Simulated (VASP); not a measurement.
# LaFeAsO with optB86b-vdW + U: from relaxation to properties, part 2 of 11

Aim: relax LaFeAsO with optB86b-vdW + U, compute its properties on that cell and hold them against experiment. The start is a cell from a database of measured crystal structures.

VASP 6.6.1; optB86b-vdW, DFT+U (Fe d 5 eV), spin-polarised from a ferromagnetic start; plane waves and PAW (La, Fe, As, O).

So far: Starting point; Relaxing cell and atoms (optB86b-vdW + U).

**2. Relaxing cell and atoms (optB86b-vdW + U) (continued)**

OUTCAR, selected parts (step 2):

```text
ion  position               nearest neighbor table
   1  0.500  0.000  0.142-   7 2.37   8 2.37   8 2.37   7 2.37
   2  0.000  0.500  0.858-   7 2.37   8 2.37   7 2.37   8 2.37
   3  0.000  0.000  0.500-   5 2.41   6 2.41   6 2.41   5 2.41   4 2.85   4 2.85   4 2.85   4 2.85

  LATTYP: Found a simple tetragonal cell.
 ALAT       =     4.0353300000
 C/A-ratio  =     2.1660929837

 Subroutine GETGRP returns: Found 16 space group operations
 (whereof  8 operations were pure point group operations)

The static configuration has the point symmetry D_2d.
 The point group associated with its full space group is D_4h.

 Found     20 irreducible k-points:

   k-points           NKPTS =     20   k-points in BZ     NKDIM =     20   number of bands    NBANDS=     46

   dimension x,y,z NGX =    30 NGY =   30 NGZ =   70
   dimension x,y,z NGXF=    60 NGYF=   60 NGZF=  140

   ENCUT  =  520.0 eV  38.22 Ry    6.18 a.u.   7.50  7.50 16.25*2*pi/ulx,y,z

   NELECT =      60.0000    total number of electrons

 k-points in reciprocal lattice and weights: Automatic mesh
   0.00000000  0.00000000  0.00000000       0.009
   0.16666667  0.00000000  0.00000000       0.037
   0.33333333  0.00000000  0.00000000       0.037
   0.50000000  0.00000000  0.00000000       0.019
   0.16666667  0.16666667  0.00000000       0.037
   0.33333333  0.16666667  0.00000000       0.074
   0.50000000  0.16666667  0.00000000       0.037
   0.33333333  0.33333333  0.00000000       0.037
   0.50000000  0.33333333  0.00000000       0.037
[...]
0.50000000  0.33333333  0.33333333       0.074
   0.50000000  0.50000000  0.33333333       0.019

atom =   3  type =  2  l = 2

 onsite density matrix

spin component  1

  0.9537  0.0000  0.0000 -0.0000  0.0000
  0.0000  0.9585 -0.0000 -0.0000 -0.0000
  0.0000 -0.0000  0.9622 -0.0000 -0.0000
 -0.0000 -0.0000 -0.0000  0.9585 -0.0000
  0.0000 -0.0000 -0.0000 -0.0000  0.9578

spin component  2

  0.9041 -0.0000 -0.0000 -0.0000 -0.0000
 -0.0000  0.1294  0.0000  0.0000  0.0000
 -0.0000  0.0000  0.0607 -0.0000  0.0000
 -0.0000  0.0000 -0.0000  0.1294  0.0000
 -0.0000  0.0000  0.0000  0.0000  0.0590

 occupancies and eigenvectors

  o =  0.0590  v =  0.0000  0.0000  0.0000  0.0000  0.0000  0.0000 -0.0000  0.0000 -0.0000 -1.0000      0.0000  0.0000  0.0000  0.0000  0.0000  0.0000  0.0000  0.0000  0.0000  0.0000
  o =  0.0607  v =  0.0000  0.0000  0.0000  0.0000  0.0000  0.0000 -0.0000 -1.0000  0.0000 -0.0000      0.0000  0.0000  0.0000  0.0000  0.0000  0.0000  0.0000  0.0000  0.0000  0.0000
  o =  0.1294  v =  0.0000  0.0000  0.0000  0.0000  0.0000  0.0000 -0.0125  0.0000  0.9999  0.0000      0.0000  0.0000  0.0000  0.0000  0.0000  0.0000  0.0000  0.0000  0.0000  0.0000
  o =  0.1294  v =  0.0000  0.0000  0.0000  0.0000  0.0000  0.0000 -0.9999  0.0000 -0.0125  0.0000      0.0000  0.0000  0.0000  0.0000  0.0000  0.0000  0.0000  0.0000  0.0000  0.0000
  o =  0.9041  v =  0.0000  0.0000  0.0000  0.0000  0.0000  1.0000  0.0000  0.0000  0.0000  0.0000      0.0000  0.0000  0.0000  0.0000  0.0000  0.0000  0.0000  0.0000  0.0000  0.0000
  o =  0.9537  v =  1.0000  0.0000  0.0000  0.0000  0.0000  0.0000  0.0000  0.0000  0.0000  0.0000      0.0000  0.0000  0.0000  0.0000  0.0000  0.0000  0.0000  0.0000  0.0000  0.0000
  o =  0.9578  v =  0.0000 -0.0000 -0.0000 -0.0000 -1.0000  0.0000  0.0000  0.0000  0.0000  0.0000      0.0000  0.0000  0.0000  0.0000  0.0000  0.0000  0.0000  0.0000  0.0000  0.0000
  o =  0.9585  v =  0.0000  1.0000 -0.0000 -0.0015 -0.0000  0.0000  0.0000  0.0000  0.0000  0.0000      0.0000  0.0000  0.0000  0.0000  0.0000  0.0000  0.0000  0.0000  0.0000  0.0000
  o =  0.9585  v =  0.0000 -0.0015 -0.0000 -1.0000  0.0000  0.0000  0.0000  0.0000  0.0000  0.0000      0.0000  0.0000  0.0000  0.0000  0.0000  0.0000  0.0000  0.0000  0.0000  0.0000
  o =  0.9622  v =  0.0000  0.0000  1.0000 -0.0000 -0.0000  0.0000  0.0000  0.0000  0.0000  0.0000      0.0000  0.0000  0.0000  0.0000  0.0000  0.0000  0.0000  0.0000  0.0000  0.0000

atom =   4  type =  2  l = 2

 onsite density matrix

spin component  1

  0.9537  0.0000  0.0000 -0.0000  0.0000
  0.0000  0.9585 -0.0000 -0.0000 -0.0000
  0.0000 -0.0000  0.9622 -0.0000  0.0000
 -0.0000 -0.0000 -0.0000  0.9585 -0.0000
  0.0000 -0.0000  0.0000 -0.0000  0.9578

spin component  2

  0.9041 -0.0000  0.0000 -0.0000 -0.0000
 -0.0000  0.1294  0.0000 -0.0000  0.0000
  0.0000  0.0000  0.0607 -0.0000 -0.0000
 -0.0000 -0.0000 -0.0000  0.1294  0.0000
 -0.0000  0.0000 -0.0000  0.0000  0.0590

 occupancies and eigenvectors

  o =  0.0590  v =  0.0000  0.0000  0.0000  0.0000  0.0000  0.0000 -0.0000 -0.0000  0.0000 -1.0000      0.0000  0.0000  0.0000  0.0000  0.0000  0.0000  0.0000  0.0000  0.0000  0.0000
  o =  0.0607  v =  0.0000  0.0000  0.0000  0.0000  0.0000  0.0000  0.0000 -1.0000 -0.0000  0.0000      0.0000  0.0000  0.0000  0.0000  0.0000  0.0000  0.0000  0.0000  0.0000  0.0000
  o =  0.1294  v =  0.0000  0.0000  0.0000  0.0000  0.0000  0.0000  1.0000  0.0000 -0.0057  0.0000      0.0000  0.0000  0.0000  0.0000  0.0000  0.0000  0.0000  0.0000  0.0000  0.0000
  o =  0.1294  v =  0.0000  0.0000  0.0000  0.0000  0.0000  0.0000 -0.0057  0.0000 -1.0000 -0.0000      0.0000  0.0000  0.0000  0.0000  0.0000  0.0000  0.0000  0.0000  0.0000  0.0000
  o =  0.9041  v =  0.0000  0.0000  0.0000  0.0000  0.0000  1.0000  0.0000  0.0000  0.0000  0.0000      0.0000  0.0000  0.0000  0.0000  0.0000  0.0000  0.0000  0.0000  0.0000  0.0000
  o =  0.9537  v =  1.0000  0.0000  0.0000  0.0000  0.0000  0.0000  0.0000  0.0000  0.0000  0.0000      0.0000  0.0000  0.0000  0.0000  0.0000  0.0000  0.0000  0.0000  0.0000  0.0000
  o =  0.9578  v =  0.0000 -0.0000  0.0000  0.0000 -1.0000  0.0000  0.0000  0.0000  0.0000  0.0000      0.0000  0.0000  0.0000  0.0000  0.0000  0.0000  0.0000  0.0000  0.0000  0.0000
  o =  0.9585  v =  0.0000 -0.9990 -0.0000  0.0454  0.0000  0.0000  0.0000  0.0000  0.0000  0.0000      0.0000  0.0000  0.0000  0.0000  0.0000  0.0000  0.0000  0.0000  0.0000  0.0000
  o =  0.9585  v =  0.0000  0.0454 -0.0000  0.9990 -0.0000  0.0000  0.0000  0.0000  0.0000  0.0000      0.0000  0.0000  0.0000  0.0000  0.0000  0.0000  0.0000  0.0000  0.0000  0.0000
  o =  0.9622  v =  0.0000 -0.0000  1.0000  0.0000  0.0000  0.0000  0.0000  0.0000  0.0000  0.0000      0.0000  0.0000  0.0000  0.0000  0.0000  0.0000  0.0000  0.0000  0.0000  0.0000

 average (electrostatic) potential at core
       1 -96.6495       2 -96.6495       3 -44.1204       4 -44.1204       5 -47.5913
       6 -47.5913       7 -68.8487       8 -68.8487

 E-fermi :   6.2207

 spin component 1
 k-point     1 :       0.0000    0.0000    0.0000
  band No.  band energies     occupation
    ...
     28       3.3473      1.00000
     29       3.3473      1.00000
     30       4.7880      1.00000
     31       4.7880      1.00000
     32       6.0071      1.00000
     33       6.6144      0.00000
     34       6.6144      0.00000
     35       7.8757      0.00000
     36       8.1699      0.00000
     37       8.4668      0.00000
    ...

 k-point     2 :       0.1667    0.0000    0.0000
  band No.  band energies     occupation
    ...
     29       3.6166      1.00000
     30       3.7182      1.00000
     31       5.0068      1.00000
     32       5.5596      1.00000
     33       5.8588      1.00000
     34       6.5534      0.00000
     35       8.1463      0.00000
     36       8.6034      0.00000
     37       8.8790      0.00000
     38       9.0989      0.00000
    ...

 k-point     3 :       0.3333    0.0000    0.0000
  band No.  band energies     occupation
    ...
     29       2.8520      1.00000
     30       3.4091      1.00000
     31       4.9692      1.00000
     32       5.3803      1.00000
     33       5.4601      1.00000
     34       6.3291      0.00108
     35       8.4124      0.00000
     36       8.6592      0.00000
     37       8.8645      0.00000
     38       8.9767      0.00000
    ...

 k-point     4 :       0.5000    0.0000    0.0000
  band No.  band energies     occupation
    ...
     30       3.1738      1.00000
     31       5.0351      1.00000
     32       5.0351      1.00000
     33       5.9344      1.00000
     34       5.9344      1.00000
     35       8.5474      0.00000
     36       8.5474      0.00000
     37       8.7560      0.00000
     38       8.7560      0.00000
     39       9.2430      0.00000
    ...

 k-point     5 :       0.1667    0.1667    0.0000
  band No.  band energies     occupation
    ...
     30       3.9676      1.00000
     31       4.1293      1.00000
     32       5.5232      1.00000
     33       5.6782      1.00000
     34       5.6783      1.00000
     35       8.7191      0.00000
     36       8.7244      0.00000
     37       8.9719      0.00000
     38       9.1260      0.00000
     39       9.1690      0.00000
    ...

 k-point     6 :       0.3333    0.1667    0.0000
  band No.  band energies     occupation
    ...
     30       3.6225      1.00000
     31       4.6346      1.00000
     32       4.8671      1.00000
     33       5.2645      1.00000
     34       5.5297      1.00000
     35       8.5143      0.00000
     36       8.6402      0.00000
     37       9.0560      0.00000
     38       9.1148      0.00000
     39       9.1370      0.00000
    ...

Total vdW correction in eV:     10.0553906

  Total        0.0088069      0.0088069      0.0212249      0.0000000      0.0000000      0.0000000
  in kB        0.0921998      0.0921998      0.2222047      0.0000000      0.0000000      0.0000000
  external PRESSURE =       0.1355348 kB  Pullay stress =       0.0000000 kB

  energy-cutoff  :      520.00
  volume of cell :      153.04
      direct lattice vectors                 reciprocal lattice vectors
     4.075399120  0.000000000 -0.000000000     0.245374740 -0.000000000 -0.000000000
     0.000000000  4.075399120 -0.000000000     0.000000000  0.245374740  0.000000000
     0.000000000  0.000000000  9.214317739     0.000000000  0.000000000  0.108526755

 POSITION                                       TOTAL-FORCE (eV/Angst)
 -----------------------------------------------------------------------------------
      2.03770      0.00000      1.21694        -0.000000     -0.000000     -0.006710
      0.00000      2.03770      7.99738         0.000000     -0.000000      0.006710
      0.00000      0.00000      4.60716         0.000000     -0.000000     -0.000000
      2.03770      2.03770      4.60716         0.000000      0.000000     -0.000000
      2.03770      0.00000      6.21997         0.000000      0.000000      0.005753
      0.00000      2.03770      2.99435        -0.000000     -0.000000     -0.005753
      0.00000      0.00000      0.00000         0.000000      0.000000     -0.000000
      2.03770      2.03770      0.00000         0.000000     -0.000000     -0.000000
 -----------------------------------------------------------------------------------
    total drift:                                0.000000      0.000000     -0.000000

  FREE ENERGIE OF THE ION-ELECTRON SYSTEM (eV)
  ---------------------------------------------------
  free  energy   TOTEN  =       -39.0931599658 eV

  energy  without entropy=      -39.0897691734  energy(sigma->0) =      -39.09146457

Total vdW correction in eV:     10.0553689

 reached required accuracy - stopping structural energy minimisation

 total charge
# of ion       s       p       d       f       tot
--------------------------------------------------
    1        2.008   5.676   0.652   0.238   8.574
    2        2.008   5.676   0.652   0.238   8.574
    3        0.372   0.381   6.054   0.000   6.807
    4        0.372   0.381   6.054   0.000   6.807
    5        1.212   1.599   0.021   0.000   2.833
    6        1.212   1.599   0.021   0.000   2.833
    7        1.567   3.463   0.000   0.000   5.030
    8        1.567   3.463   0.000   0.000   5.030
--------------------------------------------------
tot         10.319  22.238  13.456   0.476  46.488

 magnetization (x)
# of ion       s       p       d       f       tot
--------------------------------------------------
    1        0.001  -0.001   0.005   0.009   0.015
    2        0.001  -0.001   0.005   0.009   0.015
    3        0.035   0.046   3.504   0.000   3.584
    4        0.035   0.046   3.504   0.000   3.584
    5        0.006   0.005   0.003   0.000   0.013
    6        0.006   0.005   0.003   0.000   0.013
    7        0.001   0.007   0.000   0.000   0.007
    8        0.001   0.007   0.000   0.000   0.007
--------------------------------------------------
tot          0.083   0.112   7.023   0.019   7.237

[... 6 further parts left out ...]
```

The magnetic state follows from one typed start and may not be the lowest. The k-mesh is coarse for a metal. The PAW data sets were made with PBE, which is usual practice but a small mismatch for other functionals. The run keeps the 16 symmetry operations of its start, so it cannot find a distortion of lower symmetry.

The steps of the relaxation:

```csv
step,energy less that of the first step (eV),largest force (eV/Å),pressure (GPa),volume (Å³)
1,0.0000,2.3348,7.73,142.34
2,-0.4130,1.5170,-5.10,160.77
3,-0.4733,1.2187,-2.14,155.41
4,-0.7039,0.5118,-0.79,154.27
5,-0.7444,0.2952,0.18,153.59
6,-0.7445,0.3301,0.26,153.55
7,-0.7562,0.0916,-0.45,154.14
8,-0.7564,0.0592,-0.54,154.22
9,-0.7590,0.0638,0.15,152.81
10,-0.7591,0.0649,0.05,153.02
11,-0.7596,0.0414,-0.03,153.03
12,-0.7596,0.0388,-0.03,153.04
13,-0.7598,0.0153,0.05,152.94
14,-0.7598,0.0105,0.02,152.92
15,-0.7598,0.0063,0.11,152.87
16,-0.7598,0.0060,0.08,152.90
17,-0.7598,0.0108,-0.04,153.09
18,-0.7598,0.0067,0.01,153.04
```

```csv
"conventional cell, symmetrised",before,after,change
a (Å),4.035,4.075,+1.0 %
b (Å),4.035,4.075,+1.0 %
c (Å),8.741,9.214,+5.4 %
volume (Å³/atom),17.79,19.13,+7.5 %
```

The atoms that moved most (Å, as changes of fractional coordinates times the final cell):

```csv
atom,dx,dy,dz,length
As6,0.000,0.000,-0.220,0.220
As5,0.000,0.000,0.220,0.220
La2,0.000,0.000,0.087,0.087
La1,0.000,0.000,-0.087,0.087
```

Final coordinates:

```xyz
8
Lattice="4.0754 0.0000 0.0000 0.0000 4.0754 0.0000 0.0000 0.0000 9.2143" Properties=species:S:1:pos:R:3 pbc="T T T"
La    2.0377    0.0000    1.2169
La    0.0000    2.0377    7.9974
Fe    0.0000    0.0000    4.6072
Fe    2.0377    2.0377    4.6072
As    2.0377    0.0000    6.2200
As    0.0000    2.0377    2.9944
O     0.0000    0.0000    0.0000
O     2.0377    2.0377    0.0000
```

Numbers from this step:

| Quantity | Value |
| --- | --- |
| electrons | 60 |
| bands | 46 |
| irreducible k-points | 20 |
| symmetry operations | 16 |
| free energy (TOTEN) | -39.09 eV |
| energy at zero smearing | -39.09 eV |
| Fermi energy | 6.221 eV |
| pressure | 0.01355 GPa |
| moment of the cell, from the last line of the log | 7.509 μB |
| metallic | yes |
| SCF cycles over all ionic steps | 169 |

Spin moment in the PAW sphere by atom:

```csv
atom,spin moment in the PAW sphere (μB)
La1,0.01
La2,0.01
Fe3,3.58
Fe4,3.58
As5,0.01
As6,0.01
O7,0.01
O8,0.01
```

It ends with a largest force of 0.007 eV/Å and a pressure of 0.01 GPa. The volume lies +7.5 % from that of the database's start.

Measured cost of this study's runs, whether or not they are used above (VASP, optB86b-vdW+U, spin-polarised, LaFeAsO, 8 atoms, cutoff 520 eV), all on 4 MPI ranks of AMD EPYC 9R45 (Zen 5), shared host:

| run | k-mesh | runs | wall time |
| --- | --- | --- | --- |
| cell relaxation | 6×6×3 | 2 | 7.2 to 25 min each |
| SCF | 6×6×3 | 8 | 2.5 to 4 min each |
| SCF and bands | 6×6×3 | 1 | 7.8 min |
| SCF and DOS | 8×8×4 | 1 | 6.5 min |
| SCF and optical response | 8×8×4 | 1 | 8.7 min |

(Continued in part 3 of 11.)

[Lines on the potential files, build, host, timing and source positions are cut from VASP's logs without a mark.]

[Logs are printed without paths, hosts, clocks, repeated set-up lines and the standing remarks that a program may print on its own settings, such as how far it seeks lower states.]

[Hosts, paths, dates, database ids (printed as entryN), source tags and the programs' standing remarks are cut or masked in the printed files.]

[A measured line is paired with the nearest computed mode of its activity, which favours agreement.]

[In band tables of VASP the shares of atoms and orbitals are scaled to a sum of 1 inside the atoms' spheres.]
